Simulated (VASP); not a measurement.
# LaBPd3 (Pm-3m) in VASP: further runs

LaBPd3 is run at these levels: LDA, r2SCAN, PBEsol; tasks: single point.

All numbers are computed with VASP 6.6.1; they aren't measurements. Logs are shortened: lines on timing, memory, paths and dates and some standing lists are left out, and cuts for length are marked.

## (1) The cell of the first run

It takes space group Pm-3m (No. 221, cubic). Conventional cell: a = 4.229 Å, b = 4.229 Å, c = 4.229 Å, α = 90.00°, β = 90.00°, γ = 90.00°. La (site symmetry m-3m) has 12 Pd at 2.99 Å and 8 B at 3.66 Å within 3.9 Å. B (site symmetry m-3m) has 6 Pd at 2.11 Å within 2.8 Å. Within 2.8 Å of Pd (site symmetry 4/mmm) lie 2 B at 2.11 Å.

## (2) Single point, LDA

The input, INCAR:

```
SYSTEM = LaBPd3
  PREC = Accurate
  ENCUT = 500
  EDIFF = 1E-6
  ISMEAR = -1
  SIGMA = 0.1
  LREAL = .False.
  LASPH = .True.
  NELM = 200
  ALGO = Normal
  ISIF = 2
  LWAVE = .False.
  LCHARG = .True.
  GGA = CA
  LELF = .True.
  LVHAR = .True.
  NBANDS = 30
  GGA_COMPAT = .False.
  LMAXMIX = 6
```

The input, KPOINTS:

```
Automatic mesh
0
Gamma
  5 5 5
  0 0 0
```

The input, POSCAR:

```
LaBPd3
1.0
    4.2290000000      0.0000000000      0.0000000000
    0.0000000000      4.2290000000      0.0000000000
    0.0000000000      0.0000000000      4.2290000000
La B Pd
1 1 3
Direct
    0.0000000000      0.0000000000      0.0000000000
    0.5000000000      0.5000000000      0.5000000000
    0.0000000000      0.5000000000      0.5000000000
    0.5000000000      0.0000000000      0.5000000000
    0.5000000000      0.5000000000      0.0000000000
```

Potentials or basis: VASP PAW LDA potentials, release 64 (La, B, Pd).

Command:

```
cat potpaw_LDA.64/La/POTCAR potpaw_LDA.64/B/POTCAR potpaw_LDA.64/Pd/POTCAR > POTCAR
mpirun -np 1 vasp_std > vasp.out
```

OUTCAR:

```text
SYSTEM = LaBPd3
   PREC = Accurate
   ENCUT = 500
   EDIFF = 1E-6
   ISMEAR = -1
   LREAL = .False.
   LASPH = .True.
   NELM = 200
   ISIF = 2
   GGA = CA

 ion  position               nearest neighbor table
   1  0.000  0.000  0.000-   3 2.99   4 2.99   5 2.99   3 2.99   4 2.99   3 2.99   5 2.99   3 2.99
                             4 2.99   5 2.99   4 2.99   5 2.99
   2  0.500  0.500  0.500-   3 2.11   4 2.11   5 2.11   5 2.11   4 2.11   3 2.11
   3  0.000  0.500  0.500-   2 2.11   2 2.11   4 2.99   5 2.99   1 2.99   5 2.99   1 2.99   4 2.99
                             1 2.99   1 2.99   4 2.99   5 2.99   5 2.99   4 2.99
   4  0.500  0.000  0.500-   2 2.11   2 2.11   3 2.99   5 2.99   1 2.99   5 2.99   1 2.99   3 2.99
                             5 2.99   5 2.99   1 2.99   3 2.99   1 2.99   3 2.99
   5  0.500  0.500  0.000-   2 2.11   2 2.11   3 2.99   4 2.99   1 2.99   3 2.99   4 2.99   1 2.99
                             4 2.99   4 2.99   1 2.99   3 2.99   3 2.99   1 2.99

  LATTYP: Found a simple cubic cell.
 ALAT       =     4.2290000000

  Lattice vectors:

 A1 = (   4.2290000000,   0.0000000000,   0.0000000000)
 A2 = (   0.0000000000,   4.2290000000,   0.0000000000)
 A3 = (   0.0000000000,   0.0000000000,   4.2290000000)

Analysis of symmetry for initial positions (statically):
=====================================================================
 Subroutine PRICEL returns:
 Original cell was already a primitive cell.

 Routine SETGRP: Setting up the symmetry group for a
 simple cubic supercell.

 Subroutine GETGRP returns: Found 48 space group operations
 (whereof 48 operations were pure point group operations)
 out of a pool of 48 trial point group operations.

The static configuration has the point symmetry O_h .

Analysis of symmetry for dynamics (positions and initial velocities):
=====================================================================
 Subroutine PRICEL returns:
 Original cell was already a primitive cell.

 Routine SETGRP: Setting up the symmetry group for a
 simple cubic supercell.

 Subroutine GETGRP returns: Found 48 space group operations
 (whereof 48 operations were pure point group operations)
 out of a pool of 48 trial point group operations.

The dynamic configuration has the point symmetry O_h .

 Subroutine INISYM returns: Found 48 space group operations
 (whereof 48 operations are pure point group operations),
 and found     1 'primitive' translations

----------------------------------------------------------------------------------------

                                     Primitive cell

  volume of cell :      75.6333

  direct lattice vectors                    reciprocal lattice vectors
     4.229000000  0.000000000  0.000000000     0.236462521  0.000000000  0.000000000
     0.000000000  4.229000000  0.000000000     0.000000000  0.236462521  0.000000000
     0.000000000  0.000000000  4.229000000     0.000000000  0.000000000  0.236462521

  length of vectors
     4.229000000  4.229000000  4.229000000     0.236462521  0.236462521  0.236462521

  position of ions in fractional coordinates (direct lattice)
     0.000000000  0.000000000  0.000000000
     0.500000000  0.500000000  0.500000000
     0.000000000  0.500000000  0.500000000
     0.500000000  0.000000000  0.500000000
     0.500000000  0.500000000  0.000000000

  ion indices of the primitive-cell ions
   primitive index   ion index
                 1           1
                 2           2
                 3           3
                 4           4
                 5           5

----------------------------------------------------------------------------------------

 KPOINTS: Automatic mesh

Automatic generation of k-mesh.
 Grid dimensions read from file:
 generate k-points for:    5    5    5

 Generating k-lattice:

  Cartesian coordinates                     Fractional coordinates (reciprocal lattice)
     0.047292504  0.000000000  0.000000000     0.200000000  0.000000000  0.000000000
     0.000000000  0.047292504  0.000000000     0.000000000  0.200000000  0.000000000
     0.000000000  0.000000000  0.047292504     0.000000000  0.000000000  0.200000000

  Length of vectors
     0.047292504  0.047292504  0.047292504

  Shift w.r.t. Gamma in fractional coordinates (k-lattice)
     0.000000000  0.000000000  0.000000000

 Subroutine IBZKPT returns following result:
 ===========================================

 Found     10 irreducible k-points:

 Following reciprocal coordinates:
            Coordinates               Weight
  0.000000  0.000000  0.000000      1.000000
  0.200000  0.000000  0.000000      6.000000
  0.400000  0.000000  0.000000      6.000000
  0.200000  0.200000  0.000000     12.000000
  0.400000  0.200000  0.000000     24.000000
  0.400000  0.400000  0.000000     12.000000
  0.200000  0.200000  0.200000      8.000000
  0.400000  0.200000  0.200000     24.000000
  0.400000  0.400000  0.200000     24.000000
  0.400000  0.400000  0.400000      8.000000
   k-points           NKPTS =     10   k-points in BZ     NKDIM =     10   number of bands    NBANDS=     30
   number of dos      NEDOS =    301   number of ions     NIONS =      5
   total plane-waves  NPLWV =  32768
   dimension x,y,z NGX =    32 NGY =   32 NGZ =   32
   dimension x,y,z NGXF=    64 NGYF=   64 NGZF=   64
   ions per type =               1   1   3
   NGX,Y,Z   is equivalent  to a cutoff of  12.58, 12.58, 12.58 a.u.
   NGXF,Y,Z  is equivalent  to a cutoff of  25.16, 25.16, 25.16 a.u.
 SYSTEM =  LaBPd3
   PREC   = accura    normal or accurate (medium, high low for compatibility)
   ISTART =      0    job   : 0-new  1-cont  2-samecut
   ICHARG =      2    charge: 1-file 2-atom 10-const
   ISPIN  =      1    spin polarized calculation?
   LNONCOLLINEAR =      F non collinear calculations
   LSORBIT =      F    spin-orbit coupling
   LASPH  =      T    aspherical Exc in radial PAW
   ENCUT  =  500.0 eV  36.75 Ry    6.06 a.u.   7.71  7.71  7.71*2*pi/ulx,y,z
   NELM   =    200;   NELMIN=  2; NELMDL= -5     # of ELM steps
   EDIFF  = 0.1E-05   stopping-criterion for ELM
   LREAL  =      F    real-space projection
   EDIFFG = 0.1E-04   stopping-criterion for IOM
   NSW    =      0    number of steps for IOM
   IBRION =     -1    ionic relax: 0-MD 1-quasi-New 2-CG
   NFREE  =      0    steps in history (QN), initial steepest desc. (CG)
   ISIF   =      2    stress and relaxation
   ISYM   =      2    0-nonsym 1-usesym 2-fastsym
   POTIM  = 0.5000    time-step for ionic-motion
   TEBEG  =    0.0;   TEEND  =   0.0 temperature during run
   PSTRESS=    0.0 pullay stress
   NELECT =      44.0000    total number of electrons
   NUPDOWN=      -1.0000    fix difference up-down
   EMIN   =  10.00;   EMAX   =-10.00  energy-range for DOS
   EFERMI =   0.00;   METHOD = LEGACY
   ISMEAR =    -1;   SIGMA  =   0.10  broadening in eV -4-tet -1-fermi 0-gaus
   EFERMI_NEDOS =   21; number of points for ismear=-14 and -15
   IALGO  =     38    algorithm
   IMIX   =      4    mixing-type and parameters
     AMIX     =   0.40;   BMIX     =  1.00
     AMIX_MAG =   1.60;   BMIX_MAG =  1.00
  volume/ion in A,a.u.               =      15.13       102.08
  Fermi-wavevector in a.u.,A,eV,Ry     =   1.366642  2.582579 25.411735  1.867710
  Thomas-Fermi vector in A             =   2.492764
   LORBIT       =      0    0 simple, 1 ext, 2 COOP (PROOUT), +10 PAW based schemes
   GGA     = CA    functional components
   LHFCALC =     F    Hartree Fock is set to
   AEXX    =    0.0000 exact exchange contribution
   IVDW    =     0    specifies the selected vdW correction
   LEPSILON=     F    determine dielectric tensor
   LRPA    =     F    only Hartree local field effects (RPA)
 non-spin polarized calculation
  energy-cutoff  :      500.00
  volume of cell :       75.63
 maximum number of plane-waves:      1935
 NGX is ok and might be reduce to    32
   NGX = 15   NGY = 15   NGZ = 15

 number of electron      43.9999991 magnetization

 Free energy of the ion-electron system (eV)
  ---------------------------------------------------
  ext. energy  EPLUGINS =         0.00000000
  ---------------------------------------------------
  free energy    TOTEN  =       -35.18516156 eV

  energy without entropy =      -35.05922154  energy(sigma->0) =      -35.12219155

 E-fermi :  11.2259     XC(G=0): -12.7284

 val. band max:       10.9902408340   @ k =   0.4000   0.4000   0.2000
 cond. band min:      11.2517606118   @ k =   0.4000   0.4000   0.4000
 fundamental gap:      0.2615197778
 Fermi energy:        11.2258833724

 k-point     1 :       0.0000    0.0000    0.0000
  band No.  band energies     occupation
      1     -21.1321      2.00000
      2      -4.9679      2.00000
      3      -4.9679      2.00000
      4      -4.9679      2.00000
      5       0.5107      2.00000
      6       5.4036      2.00000
[... 22 lines left out ...]
     29      13.4642      0.00000
     30      13.6378      0.00000

 k-point     2 :       0.2000    0.0000    0.0000
  band No.  band energies     occupation
      1     -21.1223      2.00000
      2      -5.1493      2.00000
      3      -4.9845      2.00000
      4      -4.9845      2.00000
      5       0.8106      2.00000
      6       5.6110      2.00000
[... 22 lines left out ...]
     29      13.5187      0.00000
     30      13.6511      0.00000

 k-point     3 :       0.4000    0.0000    0.0000
  band No.  band energies     occupation
      1     -21.1064      2.00000
      2      -5.4198      2.00000
      3      -5.0111      2.00000
      4      -5.0111      2.00000
      5       1.4353      2.00000
      6       5.4045      2.00000
[... 22 lines left out ...]
     29      13.6092      0.00000
     30      13.6980      0.00000

 k-point     4 :       0.2000    0.2000    0.0000
  band No.  band energies     occupation
      1     -21.1138      2.00000
      2      -5.1812      2.00000
      3      -5.1047      2.00000
      4      -4.9997      2.00000
      5       1.0887      2.00000
      6       5.5822      2.00000
[... 22 lines left out ...]
     29      13.5572      0.00000
     30      13.6537      0.00000

 k-point     5 :       0.4000    0.2000    0.0000
  band No.  band energies     occupation
      1     -21.0999      2.00000
      2      -5.3847      2.00000
      3      -5.1314      2.00000
      4      -5.0240      2.00000
      5       1.6867      2.00000
      6       5.1296      2.00000
[... 22 lines left out ...]
     29      13.6148      0.00000
     30      13.6541      0.00000

 k-point     6 :       0.4000    0.4000    0.0000
  band No.  band energies     occupation
      1     -21.0894      2.00000
      2      -5.3354      2.00000
      3      -5.3080      2.00000
      4      -5.0448      2.00000
      5       2.2636      2.00000
      6       4.7811      2.00000
[... 22 lines left out ...]
     29      13.6013      0.00000
     30      13.6104      0.00000

 k-point     7 :       0.2000    0.2000    0.2000
  band No.  band energies     occupation
      1     -21.1065      2.00000
      2      -5.2100      2.00000
      3      -5.0989      2.00000
      4      -5.0989      2.00000
      5       1.3508      2.00000
      6       5.5236      2.00000
[... 22 lines left out ...]
     29      13.5398      0.00000
     30      13.5738      0.00000

 k-point     8 :       0.4000    0.2000    0.2000
  band No.  band energies     occupation
      1     -21.0947      2.00000
      2      -5.3503      2.00000
      3      -5.1559      2.00000
      4      -5.0896      2.00000
      5       1.9320      2.00000
      6       4.8234      2.00000
[... 22 lines left out ...]
     29      13.5757      0.00000
     30      13.6068      0.00000

 k-point     9 :       0.4000    0.4000    0.2000
  band No.  band energies     occupation
      1     -21.0862      2.00000
      2      -5.3018      2.00000
      3      -5.2699      2.00000
      4      -5.1077      2.00000
      5       2.5074      2.00000
      6       4.4423      2.00000
[... 22 lines left out ...]
     29      13.5911      0.00000
     30      13.6098      0.00000

 k-point    10 :       0.4000    0.4000    0.4000
  band No.  band energies     occupation
      1     -21.0810      2.00000
      2      -5.2468      2.00000
      3      -5.2069      2.00000
      4      -5.2069      2.00000
      5       3.1033      2.00000
      6       4.0145      2.00000
[... 22 lines left out ...]
     29      13.5397      0.00000
     30      13.5397      0.00000

------------------------ aborting loop because EDIFF is reached ----------------------------------------

  FORCE on cell =-STRESS in cart. coord.  units (eV):
  Direction    XX          YY          ZZ          XY          YZ          ZX
  --------------------------------------------------------------------------------------
  -------------------------------------------------------------------------------------
  Total        5.0100979      5.0100979      5.0100979      0.0000000      0.0000000      0.0000000
  in kB      106.1313630    106.1313630    106.1313630      0.0000000      0.0000000      0.0000000
  external PRESSURE =     106.1313630 kB  Pullay stress =       0.0000000 kB

 VOLUME and BASIS-vectors are now :
 -----------------------------------------------------------------------------
  energy-cutoff  :      500.00
  volume of cell :       75.63
      direct lattice vectors                 reciprocal lattice vectors
     4.229000000  0.000000000  0.000000000     0.236462521  0.000000000  0.000000000
     0.000000000  4.229000000  0.000000000     0.000000000  0.236462521  0.000000000
     0.000000000  0.000000000  4.229000000     0.000000000  0.000000000  0.236462521

 POSITION                                       TOTAL-FORCE (eV/Angst)
 -----------------------------------------------------------------------------------
      0.00000      0.00000      0.00000         0.000000      0.000000      0.000000
      2.11450      2.11450      2.11450         0.000000      0.000000      0.000000
      0.00000      2.11450      2.11450         0.000000      0.000000      0.000000
      2.11450      0.00000      2.11450         0.000000      0.000000      0.000000
      2.11450      2.11450      0.00000         0.000000      0.000000      0.000000
 -----------------------------------------------------------------------------------
    total drift:                                0.000000     -0.000000     -0.000000

  FREE ENERGIE OF THE ION-ELECTRON SYSTEM (eV)
  ---------------------------------------------------
  free  energy   TOTEN  =       -35.1851615569 eV

  energy  without entropy=      -35.0592215415  energy(sigma->0) =      -35.12219155
```

Wall time 20 s (1 thread of AMD EPYC 7R43 (Zen 3), shared host); peak memory 0.14 GiB.

What came out:

| Quantity | Value |
| --- | --- |
| Free energy | -35.1852 eV |
| Pressure | 10.6 GPa |
| Band gap on the k mesh | zero (bands 22 and 23 overlap by 1.71 eV) |

Caveat: the cell stands under pressure; spin-orbit coupling is left out, which moves the levels of the heavy elements.

(Continued in part 2 of 2.)

The gap in the log of VASP goes by the Fermi energy; the results here count the filled bands.